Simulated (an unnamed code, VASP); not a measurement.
# Cross-check of AlP between VASP and the unnamed code

Aim: how closely do two programs agree when they are given the same cell, functional and k mesh? The cell is taken from a series of runs on this material, whose earlier steps may have relaxed, scaled, displaced or heated it; both programs get it as it stands.

Calculated with the unnamed code; plane waves, with VASP 6.6.1 beside it; PBE.

**1. The starting structure**

Symmetry: F-43m, No. 216, cubic system. The conventional cell has a = 5.480 Å, b = 5.480 Å, c = 5.480 Å, α = 90.00°, β = 90.00°, γ = 90.00°. Nearest to Al lie 4 P at 2.37 Å. P has 4 Al at 2.37 Å nearest. Farther neighbours are not listed.

Structure file:

```cif
data_structure
_symmetry_space_group_name_H-M 'F-43m'
_symmetry_Int_Tables_number 216
_cell_length_a 5.4801
_cell_length_b 5.4801
_cell_length_c 5.4801
_cell_angle_alpha 90.000
_cell_angle_beta 90.000
_cell_angle_gamma 90.000
_cell_volume 164.57
loop_
_atom_site_label
_atom_site_type_symbol
_atom_site_symmetry_multiplicity
_atom_site_Wyckoff_symbol
_atom_site_fract_x
_atom_site_fract_y
_atom_site_fract_z
_atom_site_occupancy
Al1 Al 4 a 0.00000 0.00000 0.00000 1
P1 P 4 d 0.25000 0.25000 0.75000 1
```

**2. The unnamed code: zone-centre phonons, PBE**

The unnamed code runs on its default PAW (the set named soft_2) files.

Second derivatives magnify differences that forces hide, and they need a tight electronic threshold.

The input, input.yaml:

```yaml
crystal:
  lattice:
    - [0.0, 2.740046657, 2.740046657]
    - [2.740046657, 0.0, 2.740046657]
    - [2.740046657, 2.740046657, 0.0]
  atoms:
    - { symbol: Al, position: [0.0, 0.0, 0.0] }
    - { symbol: P, position: [0.25, 0.25, 0.25] }
kpoints:
  mp_grid: { grid: [8, 8, 8] }
hamiltonian:
  xc: pbe
scf:
  occupations: { method: fixed }
output:
  eigenvalues: true
phonons:
  method: dfpt
  dielectric: true
  rigid_motions: translations
  qmesh: [4, 4, 4]
  temperatures: { t_max: 1000, t_step: 50 }
  qpath:
    path:
      - [[0.0, 0.0, 0.0], [-0.5, -0.5, 0.0], [-0.375, -0.375, 0.25]]
      - [[-0.375, 0.0, 0.375], [0.0, 0.0, 0.0], [0.0, 0.0, 0.5], [-0.5, -0.25, 0.25], [-0.5, -0.5, 0.0]]
    npoints: 10
```

The run is started by

```
$ dft run input.yaml --threads 2 --pin off --max-ram 5120MiB --backend cpu --events-out ev --progress --plain --runs-dir out
```

Numbers of over 12 decimals in the logs are rounded to 6 here.

The program printed:

```text
Warning: phonons: the dynamical matrix that this run interpolates holds no multipole term above the dipole-dipole one, and a site of this crystal is no centre of inversion, so its interpolated transverse optical and acoustic branches and sound speeds can stay off near Gamma, and the density of states and the thermodynamics with them. What a run solves at a wave vector of phonons.qpoints, Gamma apart, where the deck admits one, is free of this, and under fd what a larger phonons.supercell samples
Engine: dft, x86_64-unknown-linux-gnu
Pseudopotentials: kind: paw
Pseudopotential: Al, paw, valence charge 3, recommended cutoff 420 eV (normal), Al.paw
Pseudopotential: P, paw, valence charge 5, recommended cutoff 420 eV (normal), P.paw
Functional definition: PBE
  parameter kappa = 0.804
  parameter beta = 0.066725
  exchange = pbe_x(kappa = kappa, mu = beta*pi^2/3)
  correlation = pbe_c(beta = beta)
Crystal: 2 atoms, lattice volume = 41.144 Å³
Basis set: ecut = 420 eV, 821 PW (Γ), exchange–correlation on 54×54×54 points (8 copies of the dense FFT grid, shifted against one another)
Bands: 8, of which v1, the nominal top of the filled ones, is band 4 counted from 1 (3 counted from 0)
Symmetry: 24 space group operations
k-points: 95 of 512 (irreducible under 4 space group operations, time reversal used)
Non-local potential: Al, projectors of the file, l = 0: 2, l = 1: 2, l = 2: 1
Non-local potential: P, projectors of the file, l = 0: 2, l = 1: 2, l = 2: 2
PAW form: soft (Blöchl's): semilocal exchange-correlation on the pseudo side does not see the compensation charge
PAW one-centre angular grid: Al, 110 points (default); XC on 64 Gauss nodes
PAW one-centre angular grid: P, 110 points (default); XC on 64 Gauss nodes
Initial density: superposition of atomic densities (neutral atoms: chi_scale 0, normalization atom), corrected by the library's trained network
Initial wavefunctions: pseudopotential atomic-orbital guess
Functional: x = pbe(κ = 0.804, μ = 0.219515), c = pbe(β = 0.066725)
SCF iter   1: F=—  HF=-1294.441072 eV  |F-HF|=—  |Δ(HF+E_count)|=         —  Δρ=1.27e-3  dr2=1.12e-3  ethr=1.77e-3  ⟨swp⟩=5.5  Hψ=5583  notcnv=0  defer=176
preconditioner: auto → none  [insulator: Δε(μ)=1.587 eV  Ē_g=9.917 eV  n_scr=8 (ndim 8)  ℏωp=16.4 eV  f_vac=0.000  ε∞_Penn≈3.7]
SCF iter   2: F=—  HF=-1294.440744 eV  |F-HF|=—  |Δ(HF+E_count)|=   3.28e-4  Δρ=3.84e-4  dr2=4.94e-5  ethr=1.39e-5  ⟨swp⟩=2.8  Hψ=2048  notcnv=0  defer=185
SCF iter   3: F=—  HF=-1294.440800 eV  |F-HF|=—  |Δ(HF+E_count)|=   5.55e-5  Δρ=1.64e-4  dr2=7.15e-6  ethr=6.18e-7  ⟨swp⟩=2.1  Hψ=1100  notcnv=0  defer=181
SCF iter   4: F=—  HF=-1294.440810 eV  |F-HF|=—  |Δ(HF+E_count)|=   1.09e-5  Δρ=2.51e-5  dr2=4.30e-7  ethr=8.94e-8  ⟨swp⟩=2.4  Hψ=1132  notcnv=0  defer=158
SCF iter   5: F=—  HF=-1294.440811 eV  |F-HF|=—  |Δ(HF+E_count)|=   9.31e-8  Δρ=6.33e-6  dr2=2.51e-8  ethr=5.38e-9  ⟨swp⟩=2.2  Hψ=1140  notcnv=0  defer=142
SCF iter   6: F=—  HF=-1294.440811 eV  |F-HF|=—  |Δ(HF+E_count)|=   6.95e-9  Δρ=5.28e-7  dr2=1.01e-10  ethr=3.14e-10  ⟨swp⟩=2.7  Hψ=1201  notcnv=0  defer=142
SCF iter   7: F=-1294.440811 eV  HF=-1294.440811 eV  |F-HF|=7.73e-12  |Δ(HF+E_count)|=  7.09e-11  Δρ=1.86e-7  dr2=1.80e-11  ethr=1.25e-12  ⟨swp⟩=10.5  Hψ=5891  notcnv=0
SCF 1 converged in 7 iterations: F = -1294.440811 eV  dr2 = 1.80e-11
  greatest PAW one-centre occupation: 0.780 electrons in one spin orbital (limit 2), on the P atom at site 1 (counted from 0), in its partial waves of l = 0
DFPT response loops at Γ: preconditioner auto → none (the input reference at scf.mixing.eps_inf says where Resta's filter doesn't serve); β = 0.50; Broyden in place of MSR1
── the response to a field inside a basis, on 8×8×8 k-points: an SCF that follows is theirs, and a resumed run solves both again ──
Bands: 5, of which v1, the nominal top of the filled ones, is band 4 counted from 1 (3 counted from 0)
k-points: 60 of 512 (irreducible under 6 space group operations, time reversal used)
Initial density: handed on by an earlier stage of this run
Initial wavefunctions: pseudopotential atomic-orbital guess (no wavefunctions were taken with the density)
Eigensolver: Dense (60 Hₖ)
SCF iter   1: F=—  HF=-1294.441470 eV  |F-HF|=—  |Δ(HF+E_count)|=         —  Δρ=5.20e-5  dr2=1.07e-6  ethr=1.00e-1
preconditioner: auto → none  [insulator: Δε(μ)=1.800 eV  Ē_g=7.784 eV  n_scr=8 (ndim 8)  ℏωp=16.4 eV  f_vac=0.000  ε∞_Penn≈5.4]
SCF iter   2: F=-1294.441470 eV  HF=-1294.441470 eV  |F-HF|=1.78e-7  |Δ(HF+E_count)|=   1.97e-7  Δρ=2.36e-5  dr2=7.45e-8  ethr=1.34e-8
SCF 1 converged in 2 iterations: F = -1294.441470 eV  dr2 = 7.45e-8
DFPT response loops at Γ: mixed as the last ones told, above
WARN: field response: ε∞ stands inside a basis, on 8×8×8 points; the force constants stand on the 8×8×8 k-mesh, whose period is 13.40 times the interband length at k = (0.0000, 0.0000, 0.0000), direct gap 3.213 eV, under 14: take them and everything formed from them as unconverged, and compare with a denser kpoints.mp_grid
NSCF: frozen V_eff on 29 k-points
NSCF: frozen V_eff on 576 k-points
DFPT response loops at q = (0, 0, 0.25) (fractional): mixed as the last ones told, above
NSCF: frozen V_eff on 300 k-points
[...]
Internal energy: -1294.440811 eV  (E = F + TS)
E sigma→0 (E₀):  -1294.440811 eV
Fermi energy:    4.939276 eV
--- Per-component energies (eV) ---
  E_band       = 4.204672
  E_kinetic    = 93.589488
  E_local      = -83.022853  (includes V_loc(G=0)·N_el)
  E_nonlocal   = 44.565861
  E_hartree    = 25.185652
  E_xc         = -101.455682
  E_vxc        = -89.951859  (∫ρ·V_xc dr)
  E_paw        = -1036.891153  (= ΣΔE_a)
  E_vpaw       = -11.347290  (= ΣTr[D̂ρ^β])
  E_aug_tail   = 0.000001  (compensation charges beyond the density's cutoff)
  E_ewald      = -236.412126
  E_smearing   = -0.000000  (= −TS)
  E_closure    = -0.000000  (closes the sum)
  Σ components = -1294.440811   (vs F -1294.440811, Δ=0.00e0)
--- Band table (eV; the first three rows and the last of 95) ---
  k-point 0: bands = ["-6.4976", "4.9393", "4.9393", "4.9393", "8.1528", "9.4872", "9.4872", "9.4872"]
  k-point 1: bands = ["-6.3276", "3.7216", "4.7931", "4.7931", "8.5908", "9.7666", "9.7666", "9.9870"]
  k-point 2: bands = ["-5.8494", "1.7890", "4.5022", "4.5022", "8.2261", "10.0716", "10.0716", "11.8037"]
  k-point 94: bands = ["-4.1482", "0.0536", "1.8132", "2.1676", "9.2576", "10.8242", "11.0693", "11.2818"]
--- Phonons (Γ-DFPT): 2 representative perturbations + reference, on 95 of 512 k-points (Σ response iterations 6) ---
  k mesh reduced under 4 symmetry operations, with k and −k counted as one. Each operation leaves every solved perturbation unchanged. A smaller set is not considered because the run solves the response to a homogeneous field
  ASR residual: 1.131e-4 → 0.000e0 eV/Å²; symmetrization residual: 4.094e-7 eV/Å²
  ASR residual per site (eV/Å²): 6.84e-5 1.13e-4
  Γ frequencies (cm⁻¹): 0.00 0.00 0.00 434.43 434.43 434.43
  ε∞ (high-frequency dielectric tensor):
        8.094740    -0.000000     0.000000
       -0.000000     8.094740     0.000000
        0.000000     0.000000     8.094740
  ε⁰ (static dielectric tensor: ions relaxed, cell fixed):
       10.292747    -0.000000     0.000000
       -0.000000    10.292747     0.000000
        0.000000     0.000000    10.292747
  ε⁰ − ε∞ (ionic part):
        2.198007    -0.000000     0.000000
       -0.000000     2.198007    -0.000000
        0.000000    -0.000000     2.198007
  softest optical mode at Γ: 434.43 cm⁻¹; the repairs (sum rule, projections) moved no ω² at Γ by more than (1.01 cm⁻¹)²
  Born effective charges Z* (e; rows j = field, columns β = displacement):
    site 0:
         2.23646   -0.00000   -0.00000
        -0.00000    2.23646    0.00000
         0.00000    0.00000    2.23646
    site 1:
        -2.23646    0.00000    0.00000
         0.00000   -2.23646   -0.00000
        -0.00000   -0.00000   -2.23646
  Z* charge neutrality: 3.847e-4 e pre-enforcement
  solved inside a basis spanned on kpoints, on 8×8×8 k-points, its susceptibility summed on 12×12×12: ε∞ is read to err by 2.2e-2, Z* by 7.6e-3 e (field_mesh: kpoints solves on kpoints); Z* is corrected for what the basis lacks
  optical modes at Γ without the LO–TO term, one row a degenerate level:
      ω (cm⁻¹)  modes    IR ((D/Å)²/amu)
        434.43      3            24.0070
  optical modes at Γ + LO–TO along q̂ = [1.0000, 0.0000, 0.0000]:
      ω (cm⁻¹)  modes    IR ((D/Å)²/amu)
        434.43      2            16.0047
        489.88      1             8.0023
  optical modes at Γ + LO–TO along q̂ = [0.0000, 1.0000, 0.0000]:
      ω (cm⁻¹)  modes    IR ((D/Å)²/amu)
        434.43      2            16.0047
        489.88      1             8.0023
  optical modes at Γ + LO–TO along q̂ = [0.0000, 0.0000, 1.0000]:
      ω (cm⁻¹)  modes    IR ((D/Å)²/amu)
        434.43      2            16.0047
        489.88      1             8.0023
--- Phonons (arbitrary-q DFPT): 8 irreducible q on the 4×4×4 mesh ---
  q = [0.0000, 0.0000, 0.0000] (star 1, of the zone-centre solve; hermiticity 8.18e-8, symmetrization 7.33e-16): -0.00 0.00 0.00 434.43 434.43 434.43
  q = [0.0000, 0.0000, 0.2500] (star 8, 2 solved perturbations on 288 of 512 k-point pairs; hermiticity 7.21e-8, symmetrization 5.18e-15): 85.14 85.14 210.60 424.89 424.89 460.59
  q = [0.0000, 0.0000, -0.5000] (star 4, 2 solved perturbations on 150 of 512 k-point pairs; hermiticity 1.93e-8, symmetrization 4.27e-15): 105.07 105.07 335.68 398.37 421.21 421.21
  q = [0.0000, 0.2500, 0.2500] (star 6, 4 solved perturbations in 528 linear systems a pass and spin channel, the states on 164 of 512 k-point pairs; hermiticity 3.41e-8, symmetrization 3.34e-15): 117.89 117.89 215.95 414.91 414.91 467.25
  q = [0.0000, 0.2500, -0.5000] (star 24, 4 solved perturbations in 1600 linear systems a pass and spin channel, the states on 512 of 512 k-point pairs; hermiticity 3.04e-8, symmetrization 4.88e-15): 133.30 178.95 297.34 394.35 410.63 428.80
  q = [0.0000, 0.2500, -0.2500] (star 12, 4 solved perturbations in 904 linear systems a pass and spin channel, the states on 288 of 512 k-point pairs; hermiticity 6.81e-8, symmetrization 3.76e-15): 123.16 177.30 265.73 397.96 414.19 437.63
  q = [0.0000, -0.5000, -0.5000] (star 3, 4 solved perturbations in 308 linear systems a pass and spin channel, the states on 95 of 512 k-point pairs; hermiticity 8.13e-8, symmetrization 2.78e-15): 141.65 141.65 352.11 407.26 407.26 408.80
  q = [0.2500, -0.5000, -0.2500] (star 6, 4 solved perturbations in 502 linear systems a pass and spin channel, the states on 164 of 512 k-point pairs; hermiticity 5.80e-8, symmetrization 3.41e-15): 173.65 193.72 321.76 355.30 410.35 424.75
  sum rule: each row above includes the acoustic sum rule's correction from the zone centre's row sums; it moved no ω² by more than (1.00 cm⁻¹)²
  mesh force constants: q→R imaginary residual 1.83e-18; ASR residual 1.131e-4 → 0.000e0 eV/Å²; symmetrization residual 7.105e-15 eV/Å²
  interpolated dispersion: 63 rows × 6 modes
  density of states and harmonic sums: on the 20×20×20 q-mesh, interpolated from the force constants of a 4×4×4 supercell (with the dipole–dipole term)
  largest difference from the sums on the solved wave vectors: F 8.98e-3 eV, S 1.30e-5 and C_V 4.00e-6 eV/K
  zero-point energy: 0.111981 eV/cell   skipped modes (ω ≤ 0): 3   left out of the sums: 6.25e-5 of the cell's modes: C_V's classical limit lies that fraction below 3 k_B per atom; for a crystal, a wire or a layer, F and S can be off by more, and a phonons.interpolated_qmesh denser along its periods is the remedy for the sampling
[key lines of the parts left out:]
SCF converged after 7 iterations
Free energy (F): -1294.440811 eV
```

Wall time 1.9 min (2 threads of Intel Xeon Platinum 8375C at 2.90GHz (Ice Lake), shared host).

In the SCF lines HF is the Harris–Foulkes energy and dr2 the Hartree energy of the density residual, in eV; the loop may stop once dr2 is under the threshold and the program's other checks hold. Hψ counts applications of the Hamiltonian.

[end of part 1 of 2]

[Lines on the potential files, build, host, timing and source positions are cut from VASP's logs without a mark.]

[Logs are printed without paths, hosts, clocks, repeated set-up lines and the standing remarks that a program may print on its own settings, such as how far it seeks lower states.]

[Hosts, paths, dates, database ids (printed as entryN), source tags and the programs' standing remarks are cut or masked in the printed files.]

[VASP runs that did not converge can be left out without a line of their own.]
